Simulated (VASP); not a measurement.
**SmS: how numerical settings change the zone-centre modes**

Aim: test the modes of SmS against the numerical settings. The starting structure is a computed structure from the Materials Project.

Method: Kohn-Sham DFT with plane waves and PAW; LDA+U (Sm f 6 eV), in VASP 6.6.1.

### Step 1. The structure

The structure is cubic, space group Fm-3m (No. 225). Conventional cell: a = 5.662 Å, b = 5.662 Å, c = 5.662 Å, α = 90.00°, β = 90.00°, γ = 90.00°. Nearest to Sm lie 6 S at 2.83 Å. Nearest to S lie 6 Sm at 2.83 Å. Farther neighbours and most contacts between anions are not listed.

### Step 2. Reference modes

The cell comes from a relaxation at this level, not shown (48.97 Å³).

Input file INCAR:

```
SYSTEM = SmS
PREC = Accurate
ENCUT = 450
EDIFF = 1E-08
NELM = 150
ISMEAR = 1
SIGMA = 0.15
LREAL = .FALSE.
ALGO = Normal
GGA = CA
NBANDS = 18
ISPIN = 2
MAGMOM = 5 0
LDAU = .TRUE.
LDAUTYPE = 2
LDAUL = 3 -1
LDAUU = 6 0
LDAUJ = 0 0
LDAUPRINT = 1
LASPH = .TRUE.
LMAXMIX = 6
AMIX = 0.2
BMIX = 1E-04
AMIX_MAG = 0.8
BMIX_MAG = 1E-04
LORBIT = 11
LWAVE = .FALSE.
LCHARG = .FALSE.
KPAR = 4
IBRION = 6
NFREE = 2
POTIM = 0.015
NSW = 1
ISIF = 2
```

Input file POSCAR:

```
SmS
1.0
    0.0000000000      2.9038640841      2.9038640841
    2.9038640841      0.0000000000      2.9038640841
    2.9038640841      2.9038640841      0.0000000000
Sm S
1 1
Direct
    0.5000000000      0.5000000000      0.5000000000
    0.0000000000      0.0000000000      0.0000000000
```

Input file KPOINTS:

```
Automatic mesh
0
Gamma
14 14 14
0 0 0
```

PAW data sets: Sm and S (PBE family, release 64).

Command:

```
$ mpirun -np 4 vasp_std
```

Output:

```text
[banner, memory and clock lines left out]
running    4 mpi-ranks, on    1 nodes
 distrk:  each k-point on    1 cores,    4 groups
 distr:  one band on    1 cores,    1 groups

 POSCAR found type information on POSCAR SmS
 POSCAR found :  2 types and       2 ions
|                                                                             |
|               ----> ADVICE to this user running VASP <----                  |
|                                                                             |
|     You enforced a specific xc type in the INCAR file but a different       |
|     [... a line on the potential file left out ...]
|     I HOPE YOU KNOW WHAT YOU ARE DOING!                                     |
|                                                                             |

 LDA part: xc-table for (Slater(with rela. corr.)+CA(PZ))
 , standard interpolation
 POSCAR, INCAR and KPOINTS ok, starting setup
 FFT: planning ... GRIDC
 FFT: planning ... GRID_SOFT
 FFT: planning ... GRID
 WAVECAR not read
 entering main loop
       N       E                     dE             d eps       ncg     rms          rms(c)
DAV:   1     0.136447647075E+03    0.13645E+03   -0.75220E+03  9328   0.404E+03
DAV:   2     0.116079749293E+02   -0.12484E+03   -0.11370E+03  9668   0.323E+02
DAV:   3    -0.826824426135E+01   -0.19876E+02   -0.19430E+02 12112   0.135E+02
DAV:   4    -0.102586661050E+02   -0.19904E+01   -0.19300E+01 14526   0.322E+01
DAV:   5    -0.103995698484E+02   -0.14090E+00   -0.14046E+00 12566   0.804E+00    0.315E+01
DAV:   6    -0.155748775019E+02   -0.51753E+01   -0.76472E+00 13528   0.414E+01    0.222E+01
DAV:   7    -0.163344685636E+02   -0.75959E+00   -0.28759E+00 11174   0.289E+01    0.148E+01
DAV:   8    -0.170263764204E+02   -0.69191E+00   -0.52066E-01 13390   0.159E+01    0.104E+01
DAV:   9    -0.172824181291E+02   -0.25604E+00   -0.27025E-01 13654   0.104E+01    0.842E+00
DAV:  10    -0.173512490028E+02   -0.68831E-01   -0.44841E-02 13560   0.469E+00    0.536E+00
DAV:  11    -0.174334215483E+02   -0.82173E-01   -0.26177E-02 13388   0.321E+00    0.399E+00
DAV:  12    -0.174425258181E+02   -0.91043E-02   -0.70607E-02 11518   0.571E+00    0.458E-01
DAV:  13    -0.174434207448E+02   -0.89493E-03   -0.41338E-03 14512   0.646E-01    0.769E-01
DAV:  14    -0.174437855847E+02   -0.36484E-03   -0.46816E-04 12396   0.388E-01    0.415E-01
DAV:  15    -0.174440945054E+02   -0.30892E-03   -0.11325E-04 14482   0.165E-01    0.209E-01
DAV:  16    -0.174442158621E+02   -0.12136E-03   -0.46884E-05 13628   0.144E-01    0.101E-01
DAV:  17    -0.174442200528E+02   -0.41906E-05   -0.20416E-05 14312   0.897E-02    0.930E-02
DAV:  18    -0.174442195875E+02    0.46532E-06   -0.51335E-06 13738   0.144E-02    0.624E-02
DAV:  19    -0.174442211624E+02   -0.15750E-05   -0.15482E-06 13272   0.282E-02    0.132E-02
DAV:  20    -0.174442213027E+02   -0.14029E-06   -0.31319E-07 13908   0.706E-03    0.632E-03
DAV:  21    -0.174442212993E+02    0.33951E-08   -0.40009E-08 11304   0.275E-03
   1 F= -.17444221E+02 E0= -.17444712E+02  d E =0.147266E-02  mag=     5.9953
[...]
2 F= -.17443803E+02 E0= -.17444294E+02  d E =0.147296E-02  mag=     5.9953
[...]
3 F= -.17443803E+02 E0= -.17444294E+02  d E =0.147296E-02  mag=     5.9953
[...]
4 F= -.17443805E+02 E0= -.17444296E+02  d E =0.147301E-02  mag=     5.9953
 Finite differences progress:
  Degree of freedom:   2/  2
  Displacement:        1/  2
  Total:               3/  4
 bond charge predicted
       N       E                     dE             d eps       ncg     rms          rms(c)
DAV:   1    -0.174385674420E+02    0.52373E-02   -0.64075E-01 17676   0.307E+00    0.261E-01
DAV:   2    -0.174440621227E+02   -0.54947E-02   -0.57267E-02 31950   0.231E+00    0.143E-01
DAV:   3    -0.174439810101E+02    0.81113E-04   -0.11136E-03 25640   0.171E-01    0.107E-01
DAV:   4    -0.174437968021E+02    0.18421E-03   -0.91870E-04 27014   0.185E-01    0.526E-02
DAV:   5    -0.174438070538E+02   -0.10252E-04   -0.15756E-04 26190   0.756E-02    0.379E-02
DAV:   6    -0.174438088671E+02   -0.18133E-05   -0.30207E-05 31850   0.395E-02    0.259E-02
DAV:   7    -0.174438043003E+02    0.45668E-05   -0.18362E-05 28050   0.290E-02    0.935E-03
DAV:   8    -0.174438047422E+02   -0.44182E-06   -0.42520E-06 26428   0.133E-02    0.554E-03
DAV:   9    -0.174438047245E+02    0.17611E-07   -0.86573E-07 31764   0.612E-03    0.354E-03
DAV:  10    -0.174438047467E+02   -0.22110E-07   -0.23821E-07 27226   0.281E-03    0.305E-03
DAV:  11    -0.174438047532E+02   -0.65111E-08   -0.59105E-08 26970   0.167E-03
   5 F= -.17443805E+02 E0= -.17444296E+02  d E =0.147297E-02  mag=     5.9953
 Finite differences progress:
  Degree of freedom:   2/  2
  Displacement:        2/  2
  Total:               4/  4
```

Run time: 3 min. Hardware: 4 MPI ranks of Intel Xeon Platinum 8488C (Sapphire Rapids), shared host; peak memory 2.2 GiB.

The logs omit lines about the potential files and the build; timing stands in the text.

Parts of OUTCAR (step 2):

```text
ion  position               nearest neighbor table
   1  0.500  0.500  0.500-   2 2.90   2 2.90   2 2.90   2 2.90   2 2.90   2 2.90
   2  0.000  0.000  0.000-   1 2.90   1 2.90   1 2.90   1 2.90   1 2.90   1 2.90

  LATTYP: Found a face centered cubic cell.
 ALAT       =     5.8077281682

 Subroutine GETGRP returns: Found 48 space group operations
 (whereof 48 operations were pure point group operations)

The static configuration has the point symmetry O_h .

 Found    104 irreducible k-points:

   k-points           NKPTS =    104   k-points in BZ     NKDIM =    104   number of bands    NBANDS=     18

   dimension x,y,z NGX =    28 NGY =   28 NGZ =   28
   dimension x,y,z NGXF=    56 NGYF=   56 NGZF=   56

   ENCUT  =  450.0 eV  33.07 Ry    5.75 a.u.   7.10  7.10  7.10*2*pi/ulx,y,z

   NELECT =      22.0000    total number of electrons

 k-points in reciprocal lattice and weights: Automatic mesh
   0.00000000  0.00000000  0.00000000       0.000
   0.07142857  0.00000000  0.00000000       0.003
   0.14285714  0.00000000  0.00000000       0.003
   0.21428571  0.00000000  0.00000000       0.003
   0.28571429  0.00000000  0.00000000       0.003
   0.35714286  0.00000000  0.00000000       0.003
   0.42857143  0.00000000  0.00000000       0.003
   0.50000000  0.00000000  0.00000000       0.001
   0.07142857  0.07142857  0.00000000       0.002
[...]
-0.28571429  0.42857143  0.21428571       0.009
  -0.28571429  0.50000000  0.21428571       0.004

atom =   1  type =  1  l = 3

 onsite density matrix

spin component  1

  0.9553 -0.0000 -0.0087  0.0000  0.0000  0.0000  0.0000
 -0.0000  0.0004  0.0000  0.0000  0.0000 -0.0000  0.0000
 -0.0087  0.0000  0.9598 -0.0000 -0.0000 -0.0000  0.0000
  0.0000  0.0000 -0.0000  0.9485  0.0000  0.0000  0.0000
  0.0000  0.0000 -0.0000  0.0000  0.9598 -0.0000  0.0088
  0.0000 -0.0000 -0.0000  0.0000 -0.0000  0.9666 -0.0000
  0.0000  0.0000  0.0000  0.0000  0.0088 -0.0000  0.9553

spin component  2

  0.0026 -0.0000  0.0012 -0.0000  0.0000  0.0000 -0.0000
 -0.0000  0.0000 -0.0000 -0.0000  0.0000  0.0000 -0.0000
  0.0012 -0.0000  0.0019  0.0000 -0.0000  0.0000  0.0000
 -0.0000 -0.0000  0.0000  0.0035 -0.0000 -0.0000 -0.0000
  0.0000  0.0000 -0.0000 -0.0000  0.0019  0.0000 -0.0012
  0.0000  0.0000  0.0000 -0.0000  0.0000  0.0010 -0.0000
 -0.0000 -0.0000  0.0000 -0.0000 -0.0012 -0.0000  0.0026

 occupancies and eigenvectors

  o =  0.0000  v =  0.0000  0.0000  0.0000  0.0000  0.0000  0.0000  0.0000 -0.0000  1.0000  0.0000  0.0000 -0.0000 -0.0000 -0.0000      0.0000  0.0000  0.0000  0.0000  0.0000  0.0000  0.0000  0.0000  0.0000  0.0000  0.0000  0.0000  0.0000  0.0000
  o =  0.0004  v = -0.0000 -1.0000 -0.0000  0.0000 -0.0000 -0.0000  0.0000  0.0000  0.0000  0.0000  0.0000  0.0000  0.0000  0.0000      0.0000  0.0000  0.0000  0.0000  0.0000  0.0000  0.0000  0.0000  0.0000  0.0000  0.0000  0.0000  0.0000  0.0000
  o =  0.0010  v =  0.0000  0.0000  0.0000  0.0000  0.0000  0.0000  0.0000 -0.0000  0.0000  0.0000 -0.0000 -0.7906  0.0000 -0.6124      0.0000  0.0000  0.0000  0.0000  0.0000  0.0000  0.0000  0.0000  0.0000  0.0000  0.0000  0.0000  0.0000  0.0000
  o =  0.0010  v =  0.0000  0.0000  0.0000  0.0000  0.0000  0.0000  0.0000  0.0004  0.0000 -0.0005  0.0002  0.0000  1.0000  0.0000      0.0000  0.0000  0.0000  0.0000  0.0000  0.0000  0.0000  0.0000  0.0000  0.0000  0.0000  0.0000  0.0000  0.0000
  o =  0.0010  v =  0.0000  0.0000  0.0000  0.0000  0.0000  0.0000  0.0000 -0.6122 -0.0000  0.7907  0.0000  0.0000  0.0007  0.0000      0.0000  0.0000  0.0000  0.0000  0.0000  0.0000  0.0000  0.0000  0.0000  0.0000  0.0000  0.0000  0.0000  0.0000
  o =  0.0035  v =  0.0000  0.0000  0.0000  0.0000  0.0000  0.0000  0.0000  0.0000 -0.0000  0.0000  1.0000 -0.0000 -0.0002  0.0000      0.0000  0.0000  0.0000  0.0000  0.0000  0.0000  0.0000  0.0000  0.0000  0.0000  0.0000  0.0000  0.0000  0.0000
  o =  0.0035  v =  0.0000  0.0000  0.0000  0.0000  0.0000  0.0000  0.0000  0.7907 -0.0000  0.6122 -0.0000  0.0000  0.0000 -0.0000      0.0000  0.0000  0.0000  0.0000  0.0000  0.0000  0.0000  0.0000  0.0000  0.0000  0.0000  0.0000  0.0000  0.0000
  o =  0.0035  v =  0.0000  0.0000  0.0000  0.0000  0.0000  0.0000  0.0000  0.0000  0.0000  0.0000 -0.0000 -0.6124  0.0000  0.7906      0.0000  0.0000  0.0000  0.0000  0.0000  0.0000  0.0000  0.0000  0.0000  0.0000  0.0000  0.0000  0.0000  0.0000
  o =  0.9485  v =  0.0000  0.0000  0.0000 -0.0000 -0.6124  0.0000  0.7906  0.0000  0.0000  0.0000  0.0000  0.0000  0.0000  0.0000      0.0000  0.0000  0.0000  0.0000  0.0000  0.0000  0.0000  0.0000  0.0000  0.0000  0.0000  0.0000  0.0000  0.0000
  o =  0.9485  v =  0.0000 -0.0000  0.0000 -1.0000  0.0000  0.0004 -0.0000  0.0000  0.0000  0.0000  0.0000  0.0000  0.0000  0.0000      0.0000  0.0000  0.0000  0.0000  0.0000  0.0000  0.0000  0.0000  0.0000  0.0000  0.0000  0.0000  0.0000  0.0000
  o =  0.9485  v = -0.7908  0.0000 -0.6121 -0.0000 -0.0000  0.0000  0.0000  0.0000  0.0000  0.0000  0.0000  0.0000  0.0000  0.0000      0.0000  0.0000  0.0000  0.0000  0.0000  0.0000  0.0000  0.0000  0.0000  0.0000  0.0000  0.0000  0.0000  0.0000
  o =  0.9666  v =  0.0000 -0.0000 -0.0000  0.0004 -0.0000  1.0000 -0.0000  0.0000  0.0000  0.0000  0.0000  0.0000  0.0000  0.0000      0.0000  0.0000  0.0000  0.0000  0.0000  0.0000  0.0000  0.0000  0.0000  0.0000  0.0000  0.0000  0.0000  0.0000
  o =  0.9666  v =  0.6121  0.0000 -0.7908 -0.0000 -0.0000 -0.0000 -0.0000  0.0000  0.0000  0.0000  0.0000  0.0000  0.0000  0.0000      0.0000  0.0000  0.0000  0.0000  0.0000  0.0000  0.0000  0.0000  0.0000  0.0000  0.0000  0.0000  0.0000  0.0000
  o =  0.9666  v =  0.0000 -0.0000 -0.0000 -0.0000  0.7906  0.0000  0.6124  0.0000  0.0000  0.0000  0.0000  0.0000  0.0000  0.0000      0.0000  0.0000  0.0000  0.0000  0.0000  0.0000  0.0000  0.0000  0.0000  0.0000  0.0000  0.0000  0.0000  0.0000

 average (electrostatic) potential at core
       1 -37.5963       2 -87.1724

 E-fermi :   4.0244

 spin component 1
 k-point     1 :       0.0000    0.0000    0.0000
  band No.  band energies     occupation
    ...
      7       1.5885      1.00000
      8       1.5885      1.00000
      9       3.2691      1.00000
     10       3.2691      1.00000
     11       3.2692      1.00000
     12       4.1852     -0.03107
     13       4.1852     -0.03107
     14       4.1853     -0.03111
     15       5.6122     -0.00000
     16       5.6133     -0.00000
    ...

 k-point     2 :       0.0714    0.0000    0.0000
  band No.  band energies     occupation
    ...
      7       1.5283      1.00000
      8       1.5286      1.00000
      9       3.2582      1.00000
     10       3.2582      1.00000
     11       3.2694      1.00000
     12       4.0496      0.36026
     13       4.0890      0.17050
     14       4.0898      0.16685
     15       5.6619     -0.00000
     16       5.7280     -0.00000
    ...

 k-point     3 :       0.1429    0.0000    0.0000
  band No.  band energies     occupation
    ...
     10       3.2301      1.00000
     11       3.2703      1.00000
     12       3.8346      1.03522
     13       3.9038      0.99098
     14       3.9043      0.99013
     15       5.7457     -0.00000
     16       6.0316     -0.00000
     17       6.0317     -0.00000
     18       6.9897     -0.00000

 k-point     4 :       0.2143    0.0000    0.0000
  band No.  band energies     occupation
    ...
     10       3.1955      1.00000
     11       3.2715      1.00000
     12       3.6717      1.00219
     13       3.7437      1.01185
     14       3.7439      1.01190
     15       5.9127     -0.00000
     16       6.4856     -0.00000
     17       6.4856     -0.00000
     18       7.8485      0.00000

 k-point     5 :       0.2857    0.0000    0.0000
  band No.  band energies     occupation
    ...
     10       3.1633      1.00000
     11       3.2728      1.00000
     12       3.5661      1.00007
     13       3.6345      1.00074
     14       3.6346      1.00074
     15       6.2052     -0.00000
     16       7.0633      0.00000
     17       7.0633      0.00000
     18       8.6211      0.00000

 k-point     6 :       0.3571    0.0000    0.0000
  band No.  band energies     occupation
    ...
     10       3.1385      1.00000
     11       3.2740      1.00000
     12       3.5040      1.00001
     13       3.5681      1.00007
     14       3.5681      1.00007
     15       6.6377     -0.00000
     16       7.7164      0.00000
     17       7.7164      0.00000
     18       8.8702      0.00000

  Total        0.0065865      0.0002991      0.0002991      0.0000000      0.0000000      0.0000000
  in kB        0.2154791      0.0097838      0.0097838      0.0000000      0.0000000      0.0000000
  external PRESSURE =       0.0783489 kB  Pullay stress =       0.0000000 kB

  energy-cutoff  :      450.00
  volume of cell :       48.97
      direct lattice vectors                 reciprocal lattice vectors
     0.000000000  2.903864084  2.903864084    -0.172184367  0.172184367  0.172184367
     2.903864084  0.000000000  2.903864084     0.172184367 -0.172184367  0.172184367
     2.903864084  2.903864084  0.000000000     0.172184367  0.172184367 -0.172184367

 POSITION                                       TOTAL-FORCE (eV/Angst)
 -----------------------------------------------------------------------------------
      2.90386      2.90386      2.90386        -0.055567      0.000000      0.000000
     -0.01500      0.00000      0.00000         0.055567      0.000000      0.000000
 -----------------------------------------------------------------------------------
    total drift:                               -0.000198     -0.000000     -0.000000

  FREE ENERGIE OF THE ION-ELECTRON SYSTEM (eV)
  ---------------------------------------------------
  free  energy   TOTEN  =       -17.4438047532 eV

  energy  without entropy=      -17.4452777226  energy(sigma->0) =      -17.44429574

 Eigenvectors and eigenvalues of the dynamical matrix
 ----------------------------------------------------

   1 f  =    5.854900 THz    36.787422 2PiTHz  195.298446 cm-1    24.213910 meV
             X         Y         Z           dx          dy          dz
      2.903864  2.903864  2.903864     0.000000    0.418926    0.000000
      0.000000  0.000000  0.000000     0.000000   -0.908020    0.000000

   2 f  =    5.854900 THz    36.787422 2PiTHz  195.298446 cm-1    24.213910 meV
             X         Y         Z           dx          dy          dz
      2.903864  2.903864  2.903864    -0.418926    0.000000    0.000000
      0.000000  0.000000  0.000000     0.908020    0.000000    0.000000

   3 f  =    5.854900 THz    36.787422 2PiTHz  195.298446 cm-1    24.213910 meV
             X         Y         Z           dx          dy          dz
      2.903864  2.903864  2.903864     0.000000    0.000000   -0.418926
      0.000000  0.000000  0.000000     0.000000    0.000000    0.908020

   4 f/i=    0.002128 THz     0.013370 2PiTHz    0.070978 cm-1     0.008800 meV
             X         Y         Z           dx          dy          dz
      2.903864  2.903864  2.903864     0.000000   -0.908020    0.000000
      0.000000  0.000000  0.000000     0.000000   -0.418926    0.000000

   5 f/i=    0.002128 THz     0.013370 2PiTHz    0.070978 cm-1     0.008800 meV
             X         Y         Z           dx          dy          dz
      2.903864  2.903864  2.903864     0.908020    0.000000    0.000000
      0.000000  0.000000  0.000000     0.418926    0.000000    0.000000

   6 f/i=    0.002128 THz     0.013370 2PiTHz    0.070978 cm-1     0.008800 meV
             X         Y         Z           dx          dy          dz
      2.903864  2.903864  2.903864     0.000000    0.000000    0.908020
      0.000000  0.000000  0.000000     0.000000    0.000000    0.418926

 ELASTIC MODULI CONTR FROM IONIC RELAXATION (kBar)
 Direction    XX          YY          ZZ          XY          YZ          ZX
 --------------------------------------------------------------------------------
 XX           0.0000      0.0000      0.0000      0.0000      0.0000      0.0000
 YY           0.0000      0.0000      0.0000      0.0000      0.0000      0.0000
 ZZ           0.0000      0.0000      0.0000      0.0000      0.0000      0.0000
 XY           0.0000      0.0000      0.0000      0.0000      0.0000      0.0000
 YZ           0.0000      0.0000      0.0000      0.0000      0.0000      0.0000
 ZX           0.0000      0.0000      0.0000      0.0000      0.0000      0.0000
 --------------------------------------------------------------------------------

 total charge
# of ion       s       p       d       f       tot
--------------------------------------------------
    1        2.018   5.652   0.319   5.751  13.740
    2        1.311   2.427   0.000   0.000   3.738
--------------------------------------------------
tot          3.329   8.079   0.319   5.751  17.479

 magnetization (x)
# of ion       s       p       d       f       tot
--------------------------------------------------
    1       -0.012  -0.070   0.064   5.725   5.707
    2       -0.007  -0.057   0.000   0.000  -0.063
--------------------------------------------------
tot         -0.018  -0.127   0.064   5.725   5.644

[... 6 further parts left out ...]
```

The last energy, forces, stress and levels in OUTCAR belong to the last displaced cell, not to the cell of POSCAR. DFT+U on an f shell has many metastable occupations, and no search among them was made. The PAW data sets were made with PBE, a small mismatch for LDA.

Reference: the zone-centre mode is T1u 195.3 cm⁻¹.

(Continued in part 2 of 2.)

[Lines on the potential files, build, host, timing and source positions are cut from VASP's logs without a mark.]

[Logs are printed without paths, hosts, clocks, repeated set-up lines and the standing remarks that a program may print on its own settings, such as how far it seeks lower states.]

[Hosts, paths, dates, database ids (printed as entryN), source tags and the programs' standing remarks are cut or masked in the printed files.]
